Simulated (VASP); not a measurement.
# LaHg2 in VASP: notebook

The runs below take LaHg2 through single point, with PBEsol, PBEsol+U.

Everything below comes from runs of VASP 6.6.1. Logs are shortened: lines on timing, memory, paths and dates and some standing lists are left out, and cuts for length are marked.

## (1) The cell of the first run

The typed cell holds 3 atoms: a = 4.998 Å, b = 4.998 Å, c = 3.490 Å, α = 90.00°, β = 90.00°, γ = 120.00°.

## (2) Single point, PBEsol

INCAR reads:

```
SYSTEM = LaHg2
ALGO = Fast
EDIFF = 1E-7
ENCUT = 520
GGA = PS
ISIF = 2
ISMEAR = 0
LASPH = .True.
LCHARG = .True.
LELF = .True.
LREAL = .False.
LVHAR = .True.
LWAVE = .False.
NBANDS = 24
NELM = 80
PREC = Accurate
SIGMA = 0.05
```

KPOINTS reads:

```
k-points
0
Gamma
  9 9 8
  0 0 0
```

POSCAR reads:

```
LaHg2
1.0
    4.9977030484      0.0000000000      0.0000000000
   -2.4988515242      4.3281378005      0.0000000000
    0.0000000000      0.0000000000      3.4901908556
La Hg
1 2
Direct
    0.0000000000      0.0000000000      0.0000000000
    0.3333333333      0.6666666667      0.5000442085
    0.6666666667      0.3333333333      0.4999557915
```

Potentials or basis: VASP PAW PBE potentials, release 64 (La, Hg).

The run is started by

```
> cat potpaw_PBE.64/La/POTCAR potpaw_PBE.64/Hg/POTCAR > POTCAR
> mpirun -np 1 vasp_std > vasp.out
```

OUTCAR:

```text
SYSTEM = LaHg2
   EDIFF = 1E-7
   ENCUT = 520
   GGA = PS
   ISIF = 2
   ISMEAR = 0
   LASPH = .True.
   LREAL = .False.
   NELM = 80
   PREC = Accurate

 ion  position               nearest neighbor table
   1  0.000  0.000  0.000-   2 3.37   3 3.37   3 3.37   2 3.37   3 3.37   2 3.37   2 3.37   3 3.37
                             2 3.37   3 3.37   2 3.37   3 3.37
   2  0.333  0.667  0.500-   3 2.89   3 2.89   3 2.89   1 3.37   1 3.37   1 3.37   1 3.37   1 3.37
                             1 3.37
   3  0.667  0.333  0.500-   2 2.89   2 2.89   2 2.89   1 3.37   1 3.37   1 3.37   1 3.37   1 3.37
                             1 3.37

  LATTYP: Found a hexagonal cell.
 ALAT       =     4.9977030484
 C/A-ratio  =     0.6983589905

  Lattice vectors:

 A1 = (   4.9977030484,   0.0000000000,   0.0000000000)
 A2 = (  -2.4988515242,   4.3281378005,   0.0000000000)
 A3 = (   0.0000000000,   0.0000000000,   3.4901908556)

Analysis of symmetry for initial positions (statically):
=====================================================================
 Subroutine PRICEL returns:
 Original cell was already a primitive cell.

 Routine SETGRP: Setting up the symmetry group for a
 hexagonal supercell.

 Subroutine GETGRP returns: Found 12 space group operations
 (whereof 12 operations were pure point group operations)
 out of a pool of 24 trial point group operations.

The static configuration has the point symmetry D_3d.

Analysis of symmetry for dynamics (positions and initial velocities):
=====================================================================
 Subroutine PRICEL returns:
 Original cell was already a primitive cell.

 Routine SETGRP: Setting up the symmetry group for a
 hexagonal supercell.

 Subroutine GETGRP returns: Found 12 space group operations
 (whereof 12 operations were pure point group operations)
 out of a pool of 24 trial point group operations.

The dynamic configuration has the point symmetry D_3d.

 Subroutine INISYM returns: Found 12 space group operations
 (whereof 12 operations are pure point group operations),
 and found     1 'primitive' translations

----------------------------------------------------------------------------------------

                                     Primitive cell

  volume of cell :      75.4954

  direct lattice vectors                    reciprocal lattice vectors
     4.997703048  0.000000000  0.000000000     0.200091920  0.115523124  0.000000000
    -2.498851524  4.328137801  0.000000000     0.000000000  0.231046248  0.000000000
     0.000000000  0.000000000  3.490190856     0.000000000  0.000000000  0.286517283

  length of vectors
     4.997703048  4.997703048  3.490190856     0.231046248  0.231046248  0.286517283

  position of ions in fractional coordinates (direct lattice)
     0.000000000  0.000000000  0.000000000
     0.333333333  0.666666667  0.500044209
     0.666666667  0.333333333  0.499955791

  ion indices of the primitive-cell ions
   primitive index   ion index
                 1           1
                 2           2
                 3           3

----------------------------------------------------------------------------------------

 KPOINTS: k-points

Automatic generation of k-mesh.
 Grid dimensions read from file:
 generate k-points for:    9    9    8

 Generating k-lattice:

  Cartesian coordinates                     Fractional coordinates (reciprocal lattice)
     0.022232436  0.012835903  0.000000000     0.111111111  0.000000000  0.000000000
     0.000000000  0.025671805  0.000000000     0.000000000  0.111111111  0.000000000
     0.000000000  0.000000000  0.035814660     0.000000000  0.000000000  0.125000000

  Length of vectors
     0.025671805  0.025671805  0.035814660

  Shift w.r.t. Gamma in fractional coordinates (k-lattice)
     0.000000000  0.000000000  0.000000000

 Subroutine IBZKPT returns following result:
 ===========================================

 Found     81 irreducible k-points:

 Following reciprocal coordinates:
            Coordinates               Weight
  0.000000  0.000000  0.000000      1.000000
  0.111111  0.000000  0.000000      6.000000
  0.222222 -0.000000  0.000000      6.000000
  0.333333  0.000000  0.000000      6.000000
  0.444444 -0.000000  0.000000      6.000000
  0.111111  0.111111  0.000000      6.000000
[... 16 lines left out ...]
  0.222222  0.111111  0.125000     12.000000
 -0.111111  0.333333  0.125000     12.000000
 [... further k-points ...]
   k-points           NKPTS =     81   k-points in BZ     NKDIM =     81   number of bands    NBANDS=     24
   number of dos      NEDOS =    301   number of ions     NIONS =      3
   total plane-waves  NPLWV =  44800
   dimension x,y,z NGX =    40 NGY =   40 NGZ =   28
   dimension x,y,z NGXF=    80 NGYF=   80 NGZF=   56
   ions per type =               1   2
   NGX,Y,Z   is equivalent  to a cutoff of  13.31, 13.31, 13.34 a.u.
   NGXF,Y,Z  is equivalent  to a cutoff of  26.61, 26.61, 26.67 a.u.
 SYSTEM =  LaHg2
   PREC   = accura    normal or accurate (medium, high low for compatibility)
   ISTART =      0    job   : 0-new  1-cont  2-samecut
   ICHARG =      2    charge: 1-file 2-atom 10-const
   ISPIN  =      1    spin polarized calculation?
   LNONCOLLINEAR =      F non collinear calculations
   LSORBIT =      F    spin-orbit coupling
   LASPH  =      T    aspherical Exc in radial PAW
   ENCUT  =  520.0 eV  38.22 Ry    6.18 a.u.   9.29  9.29  6.49*2*pi/ulx,y,z
   NELM   =     80;   NELMIN=  2; NELMDL= -5     # of ELM steps
   EDIFF  = 0.1E-06   stopping-criterion for ELM
   LREAL  =      F    real-space projection
   EDIFFG = 0.1E-05   stopping-criterion for IOM
   NSW    =      0    number of steps for IOM
   IBRION =     -1    ionic relax: 0-MD 1-quasi-New 2-CG
   NFREE  =      0    steps in history (QN), initial steepest desc. (CG)
   ISIF   =      2    stress and relaxation
   ISYM   =      2    0-nonsym 1-usesym 2-fastsym
   POTIM  = 0.5000    time-step for ionic-motion
   TEBEG  =    0.0;   TEEND  =   0.0 temperature during run
   PSTRESS=    0.0 pullay stress
   NELECT =      35.0000    total number of electrons
   NUPDOWN=      -1.0000    fix difference up-down
   EMIN   =  10.00;   EMAX   =-10.00  energy-range for DOS
   EFERMI =   0.00;   METHOD = LEGACY
   ISMEAR =     0;   SIGMA  =   0.05  broadening in eV -4-tet -1-fermi 0-gaus
   EFERMI_NEDOS =   21; number of points for ismear=-14 and -15
   IALGO  =     68    algorithm
   IMIX   =      4    mixing-type and parameters
     AMIX     =   0.40;   BMIX     =  1.00
     AMIX_MAG =   1.60;   BMIX_MAG =  1.00
  volume/ion in A,a.u.               =      25.17       169.82
  Fermi-wavevector in a.u.,A,eV,Ry     =   1.267041  2.394360 21.842691  1.605392
  Thomas-Fermi vector in A             =   2.400210
   LORBIT       =      0    0 simple, 1 ext, 2 COOP (PROOUT), +10 PAW based schemes
   GGA     = PS    functional components
   LHFCALC =     F    Hartree Fock is set to
   AEXX    =    0.0000 exact exchange contribution
   IVDW    =     0    specifies the selected vdW correction
   LEPSILON=     F    determine dielectric tensor
   LRPA    =     F    only Hartree local field effects (RPA)
 non-spin polarized calculation
 RMM-DIIS sequential band-by-band and
 Gauss-broadening in eV      SIGMA  =   0.05
  energy-cutoff  :      520.00
  volume of cell :       75.50
 maximum number of plane-waves:      2065
 NGX is ok and might be reduce to    40
   NGX = 19   NGY = 19   NGZ = 13

 number of electron      34.9999999 magnetization

 Free energy of the ion-electron system (eV)
  ---------------------------------------------------
  ext. energy  EPLUGINS =         0.00000000
  ---------------------------------------------------
  free energy    TOTEN  =        -8.22953057 eV

  energy without entropy =       -8.22627976  energy(sigma->0) =       -8.22790517

 E-fermi :   6.0529     XC(G=0): -10.9844

 val. band max:        6.0507180271   @ k =   0.3333   0.0000   0.5000
 cond. band min:       6.0595450292   @ k =   0.3333   0.3333   0.3750
 fundamental gap:      0.0088270022
 Fermi energy:         6.0528921252

 k-point     1 :       0.0000    0.0000    0.0000
  band No.  band energies     occupation
      1     -26.9582      2.00000
      2     -10.7090      2.00000
      3     -10.7090      2.00000
      4     -10.0456      2.00000
      5      -2.5446      2.00000
      6      -1.8618      2.00000
[... 16 lines left out ...]
     23       8.0027      0.00000
     24       8.0774      0.00000

 k-point     2 :       0.1111    0.0000    0.0000
  band No.  band energies     occupation
      1     -26.9576      2.00000
      2     -10.7262      2.00000
      3     -10.7100      2.00000
      4     -10.0463      2.00000
      5      -2.4318      2.00000
      6      -1.8116      2.00000
[... 16 lines left out ...]
     23       8.0042      0.00000
     24       8.0740      0.00000

 k-point     3 :       0.2222   -0.0000    0.0000
  band No.  band energies     occupation
      1     -26.9560      2.00000
      2     -10.7680      2.00000
      3     -10.7125      2.00000
      4     -10.0480      2.00000
      5      -2.2045      2.00000
      6      -1.8811      2.00000
[... 16 lines left out ...]
     23       8.0289      0.00000
     24       8.0678      0.00000
[... 514 lines left out ...]
 k-point    23 :       0.2222    0.1111    0.1250
  band No.  band energies     occupation
      1     -26.9338      2.00000
      2     -10.7597      2.00000
      3     -10.6936      2.00000
      4     -10.2762      2.00000
      5      -2.1564      2.00000
      6      -1.9459      2.00000
[... 16 lines left out ...]
     23       7.9946      0.00000
     24       8.0378      0.00000

 k-point    24 :      -0.1111    0.3333    0.1250
  band No.  band energies     occupation
      1     -26.9338      2.00000
      2     -10.7597      2.00000
      3     -10.6936      2.00000
      4     -10.2762      2.00000
      5      -2.1564      2.00000
      6      -1.9459      2.00000
[... 16 lines left out ...]
     23       7.9974      0.00000
     24       8.0417      0.00000

 [... further k-points ...]

------------------------ aborting loop because EDIFF is reached ----------------------------------------

  FORCE on cell =-STRESS in cart. coord.  units (eV):
  Direction    XX          YY          ZZ          XY          YZ          ZX
  --------------------------------------------------------------------------------------
  -------------------------------------------------------------------------------------
  Total        0.1895926      0.1895926      0.1121861      0.0000000     -0.0000000      0.0000000
  in kB        4.0235668      4.0235668      2.3808321      0.0000000     -0.0000000      0.0000000
  external PRESSURE =       3.4759885 kB  Pullay stress =       0.0000000 kB

 VOLUME and BASIS-vectors are now :
 -----------------------------------------------------------------------------
  energy-cutoff  :      520.00
  volume of cell :       75.50
      direct lattice vectors                 reciprocal lattice vectors
     4.997703048  0.000000000  0.000000000     0.200091920  0.115523124  0.000000000
    -2.498851524  4.328137801  0.000000000     0.000000000  0.231046248  0.000000000
     0.000000000  0.000000000  3.490190856     0.000000000  0.000000000  0.286517283

 POSITION                                       TOTAL-FORCE (eV/Angst)
 -----------------------------------------------------------------------------------
      0.00000      0.00000      0.00000        -0.000000      0.000000      0.000000
     -0.00000      2.88543      1.74525         0.000000     -0.000000     -0.000254
      2.49885      1.44271      1.74494        -0.000000      0.000000      0.000254
 -----------------------------------------------------------------------------------
    total drift:                                0.000000     -0.000000      0.000000

  FREE ENERGIE OF THE ION-ELECTRON SYSTEM (eV)
  ---------------------------------------------------
  free  energy   TOTEN  =        -8.2295305748 eV

  energy  without entropy=       -8.2262797604  energy(sigma->0) =       -8.22790517
```

Wall time 16 min (1 thread of Intel Xeon Platinum 8375C at 2.90GHz (Ice Lake), shared host); peak memory 0.33 GiB.

Results:

```
Free energy            : -8.2295 eV
Pressure               : 0.3 GPa
Band gap on the k mesh : zero (an odd number of electrons rules out a gap without spin polarisation)
```

Levels at points of the mesh, in eV from the Fermi level:
| k point | band 13 | band 14 | band 15 | band 16 | band 17 | band 18 | band 19 | band 20 | band 21 | band 22 |
| --- | --- | --- | --- | --- | --- | --- | --- | --- | --- | --- |
| (0.00, 0.00, 0.00) | -7.19 | -6.79 | -6.79 | -1.26 | -1.26 | -0.69 | -0.38 | 1.60 | 1.60 | 1.92 |
| (0.00, 0.00, 0.50) | -6.89 | -6.32 | -4.78 | -2.96 | 0.65 | 0.65 | 0.99 | 0.99 | 1.38 | 1.71 |

Caveat: the PAW data sets were made with another functional, which shifts forces and pressure a little; spin-orbit coupling is left out, which moves the levels of the heavy elements.

## (3) Single point, PBEsol+U

INCAR reads:

```
  ALGO = Fast
  EDIFF = 1E-6
  ENCUT = 520
  GGA = PS
  ISIF = 2
  ISMEAR = 0
  LASPH = T
  LCHARG = F
  LDAU = T
  LDAUJ = 0 0
  LDAUL = 3 -1
  LDAUPRINT = 1
  LDAUTYPE = 2
  LDAUU = 6 0
  LMAXMIX = 6
  LREAL = F
  LWAVE = F
  NBANDS = 24
  NELM = 150
  PREC = Accurate
  SIGMA = 0.05
```

KPOINTS reads:

```
k-points
0
Gamma
  9 9 8
```

POSCAR is that of step 2.

Potentials or basis: VASP PAW PBE potentials, release 64 (La, Hg).

The run is started by

```
> cat potpaw_PBE.64/La/POTCAR potpaw_PBE.64/Hg/POTCAR > POTCAR
> mpirun -np 1 vasp_std > vasp.out
```

Run time: 9.6 min. Hardware: 1 thread of Intel Xeon Platinum 8375C at 2.90GHz (Ice Lake), shared host; peak memory 0.34 GiB.

Results (log left out):

| Property | Result |
| --- | --- |
| Free energy | -7.9860 eV |
| Pressure | 1.2 GPa |
| Band gap on the k mesh | zero (an odd number of electrons rules out a gap without spin polarisation) |

Stress tensor (GPa, compression positive):
```
1.28 0.00 0.00
0.00 1.28 0.00
0.00 0.00 1.13
```

Levels at points of the mesh, in eV from the Fermi level:
| k point | band 13 | band 14 | band 15 | band 16 | band 17 | band 18 | band 19 | band 20 | band 21 | band 22 |
| --- | --- | --- | --- | --- | --- | --- | --- | --- | --- | --- |
| (0.00, 0.00, 0.00) | -7.20 | -6.80 | -6.80 | -1.31 | -1.31 | -0.52 | -0.46 | 3.76 | 3.76 | 3.99 |
| (0.00, 0.00, 0.50) | -6.90 | -6.33 | -4.79 | -3.01 | 0.58 | 0.58 | 1.91 | 2.06 | 2.06 | 2.41 |

Eigenvalues of the final occupation matrices:
```
    site  spin  trace                         eigenvalues
site 1 f     1   0.02  0.00 0.00 0.00 0.00 0.00 0.00 0.00
site 1 f     2   0.02  0.00 0.00 0.00 0.00 0.00 0.00 0.00
```

Caveat: the PAW data sets were made with another functional, which shifts forces and pressure a little; spin-orbit coupling is left out, which moves the levels of the heavy elements; U without spin polarisation on a metal has little footing; the U is typed as a test and isn't derived for this compound.
